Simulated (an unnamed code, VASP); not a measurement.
# SnPb3Se4 (Pb0.76Sn0.24Se, cubic rock salt): VASP beside the unnamed code, part 2 of 2

Wanted: the spread between two codes on one cell, functional and k mesh. The cell is invented: As first built, before any earlier steps moved the atoms or strained the cell (in the runner's words): 1x2x2 conventional cells of the PbSe type (32 atoms: 16 Se, 4 Sn, 12 Pb); Pb/Sn share their sites, the best of 600 random draws by like-pair counts in two shells; start lattice by linear mixing of the end members' cells; atoms moved at random by 0.02 A. It may not be a known or stable phase. Of the first pair: The structure shown is the start of the unnamed-code relaxation below; VASP solves that cell, so the two are compared at the walk's first step.

VASP 6.6.1 and the unnamed code.

So far: Set-up; the unnamed code: relaxation, PBEsol.

## 3. VASP: single point, PBEsol, start cell, pair 1

Level of this step: PBEsol; plane waves and PAW (Se, Sn_d, Pb_d); invented cell (VASP).

The same cell, functional, mesh and smearing now go to VASP, with its own data sets.

Lines of VASP's logs that name or quote its potential files are left out.

The input, INCAR:

```
SYSTEM = SnPb3Se4
PREC = Accurate
ENCUT = 400
EDIFF = 1E-06
NELM = 120
ISMEAR = -1
SIGMA = 0.01
LREAL = Auto
ALGO = Normal
GGA = PS
NBANDS = 188
LORBIT = 11
LWAVE = .FALSE.
LCHARG = .FALSE.
ISIF = 2
ISYM = 0
LASPH = .TRUE.
GGA_COMPAT = .FALSE.
EFERMI = MIDGAP
KPAR = 4
```

The input, POSCAR:

```
SnPb3Se4
1.0
    6.0969900000      0.0000000000      0.0000000000
    0.0000000000     12.1939800000      0.0000000000
    0.0000000000      0.0000000000     12.1939800000
Se Sn Pb
16 4 12
Direct
    0.4912588015      0.0009922929      0.9995916018
    0.4950639578      0.2511403168      0.2499184024
    0.0096769061      0.9963604992      0.2486800864
    0.0001640154      0.2493689509      0.0010660998
    0.5029202935      0.0007872737      0.5001074301
    0.4977210066      0.2503038385      0.7514691676
    0.0003936369      0.9965573176      0.7527730897
    0.9983778881      0.2514519460      0.4991889441
    0.5035599534      0.4994677702      0.0024520296
    0.5042980225      0.7489515318      0.2452193623
    0.0011481075      0.4983934696      0.2516159613
    0.0012465167      0.7494025741      0.9984516950
    0.4972289605      0.5024200466      0.5015917691
    0.4993119556      0.7505424808      0.7515183722
    0.9994111849      0.4970403429      0.7527320858
    0.9989519419      0.7490007364      0.5000582255
    0.9968853483      0.9982302743      0.0003772353
    0.9977054251      0.2507220776      0.2506810738
    0.5065286313      0.9995834010      0.7501734462
    0.4982622573      0.7519776152      0.0008200768
    0.5013129429      0.0031326933      0.2505006569
    0.5009521092      0.2478764111      0.9971559737
    0.9983778881      0.0001968184      0.4982376550
    0.9969181514      0.2512715291      0.7490991456
    0.4981474465      0.2494673601      0.4982376550
    0.0029030718      0.5023790428      0.0017385628
    0.0051172792      0.7468029306      0.2515339536
    0.4996399863      0.5022970351      0.2489835148
    0.0027718596      0.5029776988      0.5010669199
    0.0005740538      0.7498126125      0.7509361177
    0.4995579786      0.4981720488      0.7511083338
    0.5056593499      0.7507475000      0.5018787959
```

The input, KPOINTS:

```
Points of the shifted mesh
12
Reciprocal
 0.0000000000  0.2500000000  0.2500000000 1
 0.0000000000  0.2500000000  0.7500000000 1
 0.0000000000  0.7500000000  0.2500000000 1
 0.0000000000  0.7500000000  0.7500000000 1
 0.3333333333  0.2500000000  0.2500000000 1
 0.3333333333  0.2500000000  0.7500000000 1
 0.3333333333  0.7500000000  0.2500000000 1
 0.3333333333  0.7500000000  0.7500000000 1
 0.6666666667  0.2500000000  0.2500000000 1
 0.6666666667  0.2500000000  0.7500000000 1
 0.6666666667  0.7500000000  0.2500000000 1
 0.6666666667  0.7500000000  0.7500000000 1
```

The projector-augmented-wave data sets are Se, Sn_d and Pb_d (PBE family, release 64).

Run with:

```
$ mpirun -np 4 vasp_std
```

Numbers of over 12 decimals in the logs are rounded to 6 here.

Output:

```text
[banner, memory and clock lines left out]
running    4 mpi-ranks, on    1 nodes
[...]
|                                                                             |
|               ----> ADVICE to this user running VASP <----                  |
|                                                                             |
|     You enforced a specific xc type in the INCAR file but a different       |
|     [... a line on the potential file left out ...]
|     I HOPE YOU KNOW WHAT YOU ARE DOING!                                     |
|                                                                             |

 LDA part: xc-table for (Slater+PW92), standard interpolation
 POSCAR, INCAR and KPOINTS ok, starting setup
[...]
entering main loop
       N       E                     dE             d eps       ncg     rms          rms(c)
DAV:   1     0.379203464109E+04    0.37920E+04   -0.11740E+05  4512   0.159E+03
DAV:   2     0.578278677786E+03   -0.32138E+04   -0.31427E+04  4512   0.473E+02
DAV:   3    -0.723260194427E+02   -0.65060E+03   -0.61420E+03  5368   0.235E+02
DAV:   4    -0.143715389181E+03   -0.71389E+02   -0.69374E+02  5584   0.714E+01
[...]
DAV:  13    -0.143492917923E+03   -0.83854E-06   -0.38636E-05  5760   0.207E-02    0.582E-03
DAV:  14    -0.143492916619E+03    0.13039E-05   -0.19342E-06  3400   0.600E-03    0.440E-03
DAV:  15    -0.143492916388E+03    0.23023E-06   -0.26513E-06  3720   0.382E-03
   1 F= -.14349292E+03 E0= -.14349292E+03  d E =0.000000E+00
```

From OUTCAR (step 3):

```text
  Total      -10.3211312     -2.9547198     -3.2900646      0.0291468     -0.0114529     -0.0060469
  in kB      -18.2402776     -5.2218025     -5.8144491      0.0515104     -0.0202404     -0.0106865
  external PRESSURE =      -9.7588430 kB  Pullay stress =       0.0000000 kB

 POSITION                                       TOTAL-FORCE (eV/Angst)
 -----------------------------------------------------------------------------------
      2.99520      0.01210     12.18900         0.057543     -0.258449     -0.151614
      3.01840      3.06240      3.04750         0.027129     -0.054885      0.020520
      0.05900     12.14960      3.03240        -0.127925      0.234781     -0.079751
      0.00100      3.04080      0.01300        -0.012397     -0.159675      0.120235
      3.06630      0.00960      6.09830        -0.054953     -0.010309      0.169656
      3.03460      3.05220      9.16340         0.019543     -0.212127     -0.119426
      0.00240     12.15200      9.17930        -0.022203      0.118566      0.040022
      6.08710      3.06620      6.08710         0.003156     -0.093721     -0.115997
      3.07020      6.09050      0.02990        -0.030497      0.195757     -0.075361
      3.07470      9.13270      2.99020        -0.006863      0.080859      0.015804
      0.00700      6.07740      3.06820        -0.022298     -0.190742     -0.001736
      0.00760      9.13820     12.17510        -0.016604      0.199910      0.113997
      3.03160      6.12650      6.11640         0.052465     -0.075132     -0.003706
      3.04430      9.15210      9.16400         0.019663      0.129558      0.036283
[...]
-----------------------------------------------------------------------------------
    total drift:                                0.011829      0.005567     -0.041609

  FREE ENERGIE OF THE ION-ELECTRON SYSTEM (eV)
  ---------------------------------------------------
  free  energy   TOTEN  =      -143.4929163884 eV

  energy  without entropy=     -143.4929163884  energy(sigma->0) =     -143.49291639

[... 3 further parts left out ...]
[key lines of the parts left out:]
E-fermi :   5.3633
```

The run ends at a pressure of -0.98 GPa, with forces up to 0.31 eV/Å.

## 4. Comparison

Known differences besides the potentials themselves: the data sets hold 480 valence electrons in the unnamed code (on its default PAW (the set named soft_2) files) and 320 in VASP; the cutoff is 420 eV in the unnamed code and 400 eV in VASP (PREC = Accurate, projectors in real space); the unnamed code makes its cores anew for this functional, VASP keeps those of its PBE data sets. Total energies have different zeros and are not compared.

Forces on 9 of the 32 atoms, those with the largest forces and the largest differences (eV/Å; atoms numbered as in POSCAR):

```tsv
atom	unnamed code x, y, z	VASP x, y, z
Se1	0.056, -0.262, -0.149	0.058, -0.258, -0.152
Se3	-0.128, 0.237, -0.080	-0.128, 0.235, -0.080
Se4	-0.012, -0.169, 0.135	-0.012, -0.160, 0.120
Se6	0.009, -0.208, -0.102	0.020, -0.212, -0.119
Se8	-0.005, -0.076, -0.127	0.003, -0.094, -0.116
Se9	-0.029, 0.195, -0.074	-0.030, 0.196, -0.075
Se11	-0.016, -0.197, 0.004	-0.022, -0.191, -0.002
Se12	-0.008, 0.194, 0.094	-0.017, 0.200, 0.114
Se16	0.055, 0.093, -0.016	0.067, 0.112, -0.016
```

The forces differ by 5.8 meV/Å r.m.s., which is 6.9 % of the r.m.s. force of 0.084 eV/Å (both taken over all components).

## 5. The unnamed code: relaxation, PBEsol

This run makes the geometry at which the two programs are then compared. The cell compared in this pair holds 889.07 Å³, against 906.58 Å³ for the pair before.

The structure compared here is the end of the unnamed-code relaxation.

This is the run of step 2 again, met here at its other cell.

## 6. VASP: single point, PBEsol, relaxed cell, pair 2

The same cell, functional, mesh and smearing now go to VASP, with its own data sets.

INCAR, as its differences from that of step 3:

```diff
@@ -2,3 +2,3 @@
 PREC = Accurate
-ENCUT = 400
+ENCUT = 500
 EDIFF = 1E-06
```

The input, POSCAR:

```
SnPb3Se4
1.0
    6.0175060000      0.0005440000     -0.0010250000
    0.0010880000     12.1559370000     -0.0004860000
   -0.0020510000     -0.0004860000     12.1543260000
Se Sn Pb
16 4 12
Direct
    0.4989000000      0.9967900000      0.9974600000
    0.4994600000      0.2495400000      0.2502900000
    0.0001900000      0.0025900000      0.2471900000
    0.0001800000      0.2460700000      0.0036800000
    0.5005600000      0.9995100000      0.5042200000
    0.5005300000      0.2466100000      0.7507000000
    0.9980500000      0.9999000000      0.7538300000
    0.0003900000      0.2494600000      0.4968300000
    0.5003900000      0.5035700000      0.0000500000
    0.5002100000      0.7499300000      0.2464600000
    0.0003400000      0.4957100000      0.2499400000
    0.0010900000      0.7528300000      0.0003700000
    0.5000900000      0.4999200000      0.5003900000
    0.5002100000      0.7533900000      0.7531900000
    0.0004300000      0.4994900000      0.7503200000
    0.0000400000      0.7498600000      0.4999200000
    0.0017700000      0.9996800000      0.9999100000
    0.0009900000      0.2503800000      0.2497500000
    0.5013900000      0.9994300000      0.7512900000
    0.5000200000      0.7510800000      0.0010800000
    0.4995700000      0.0006300000      0.2500100000
    0.5005800000      0.2495300000      0.0000900000
    0.0005300000      0.0002900000      0.5003400000
    0.0008000000      0.2497900000      0.7500800000
    0.5006300000      0.2494700000      0.4997300000
    0.0005800000      0.5004400000      0.9999500000
    0.0004100000      0.7506000000      0.2500300000
    0.5004300000      0.5001900000      0.2495300000
    0.0009000000      0.4998900000      0.4997900000
    0.0006400000      0.7511800000      0.7513200000
    0.5007900000      0.5001200000      0.7500600000
    0.5009500000      0.7499500000      0.5011700000
```

KPOINTS is that of step 3.

Run with:

```
$ mpirun -np 4 vasp_std
```

Output:

```text
[banner, memory and clock lines left out]
running    4 mpi-ranks, on    1 nodes
[...]
[... a notice as in an earlier step ...]

 LDA part: xc-table for (Slater+PW92), standard interpolation
 POSCAR, INCAR and KPOINTS ok, starting setup
[...]
entering main loop
       N       E                     dE             d eps       ncg     rms          rms(c)
DAV:   1     0.423388520095E+04    0.42339E+04   -0.13160E+05  4512   0.186E+03
DAV:   2     0.704840909147E+03   -0.35290E+04   -0.34598E+04  4512   0.538E+02
DAV:   3    -0.517985023696E+02   -0.75664E+03   -0.71547E+03  5304   0.259E+02
DAV:   4    -0.142852227102E+03   -0.91054E+02   -0.88312E+02  5696   0.796E+01
[...]
DAV:  13    -0.143677787933E+03   -0.36755E-05   -0.27189E-05  5296   0.162E-02    0.587E-03
DAV:  14    -0.143677786465E+03    0.14677E-05   -0.95518E-07  3128   0.596E-03    0.488E-03
DAV:  15    -0.143677786008E+03    0.45648E-06   -0.19506E-06  3488   0.383E-03
   1 F= -.14367779E+03 E0= -.14367779E+03  d E =0.000000E+00
```

From OUTCAR (step 6):

```text
  Total       -0.0660100      0.2206337      0.3168823     -0.0120878      0.0020962      0.0250408
  in kB       -0.1189554      0.3976003      0.5710482     -0.0217833      0.0037776      0.0451257
  external PRESSURE =       0.2832310 kB  Pullay stress =       0.0000000 kB

 POSITION                                       TOTAL-FORCE (eV/Angst)
 -----------------------------------------------------------------------------------
      3.00117     12.11670     12.12246         0.009580      0.003324      0.006816
      3.00526      3.03354      3.04147         0.003427      0.005821     -0.011624
      0.00064      0.03136      3.00443        -0.008430     -0.000973      0.003100
      0.00134      2.99121      0.04461         0.003704      0.014071     -0.013467
      3.01218     12.15001      6.12746        -0.004737      0.000912     -0.010123
      3.01067      2.99768      9.12362        -0.002587      0.000066     -0.012729
      6.00531     12.15490      9.16079         0.015752      0.008505     -0.008026
      0.00160      3.03218      6.03851         0.000644      0.004308      0.009257
      3.01165      6.12164     -0.00015         0.000300     -0.013210     -0.006747
      3.01033      9.11625      2.99468         0.001198      0.005218      0.019251
      0.00207      6.02570      3.03761        -0.000117      0.020874     -0.002897
      0.00738      9.15135      0.00413        -0.006897      0.000134      0.007923
      3.00881      6.07702      6.08115         0.008747     -0.003807     -0.002621
      3.00929      9.15807      9.15364         0.002480     -0.015665      0.007481
[...]
-----------------------------------------------------------------------------------
    total drift:                               -0.003805      0.037686     -0.004551

  FREE ENERGIE OF THE ION-ELECTRON SYSTEM (eV)
  ---------------------------------------------------
  free  energy   TOTEN  =      -143.6777860083 eV

  energy  without entropy=     -143.6777860083  energy(sigma->0) =     -143.67778601

[... 1 part as in an earlier step ...]

[... 2 further parts left out ...]
[key lines of the parts left out:]
E-fermi :   5.5995
```

The run ends at a pressure of 0.03 GPa, with forces up to 0.025 eV/Å.

## 7. Comparison

What differs besides the data sets and the points named for the pairs above, as far as they apply: the data sets hold 480 valence electrons in the unnamed code (on its default PAW (the set named soft_2) files) and 320 in VASP; the cutoff is 420 eV in the unnamed code and 500 eV in VASP (PREC = Accurate, projectors in real space); the unnamed code's pressure holds a Pulay correction, VASP's none. Total energies have different zeros and are not compared.

Both answers:

```tsv
quantity	unnamed code	VASP	difference
pressure (GPa)	0.01	0.03	-0.02
gap on the k mesh (eV)	1.320	1.317	+0.003
```

The largest component of a force difference here is 13 meV/Å. A gap on the mesh is an upper bound, since the band edges may lie between its points; neither run holds spin-orbit coupling, which can move the band edges of a compound of Pb.

## 8. Results

```json
{
  "r.m.s. force difference (single point, PBEsol, start cell, pair 1)": "5.8 meV/Å",
  "difference in gap on the k mesh (single point, PBEsol, relaxed cell, pair 2)": "0.0031 eV"
}
```

The r.m.s. force difference is 5.8 meV/Å (single point, PBEsol, start cell, pair 1), within the 12 meV/Å picked in this series as the mark of a large difference. The data sets hold unlike numbers of valence electrons (480 in the unnamed code and 320 in VASP), so part of the differences may come from the potentials. How closely two codes agree says nothing of how well the functional describes the real material.

[Lines on the potential files, build, host, timing and source positions are cut from VASP's logs without a mark.]

[Logs are printed without paths, hosts, clocks, repeated set-up lines and the standing remarks that a program may print on its own settings, such as how far it seeks lower states.]

[Hosts, paths, dates, database ids (printed as entryN), source tags and the programs' standing remarks are cut or masked in the printed files.]

[VASP runs that did not converge can be left out without a line of their own.]
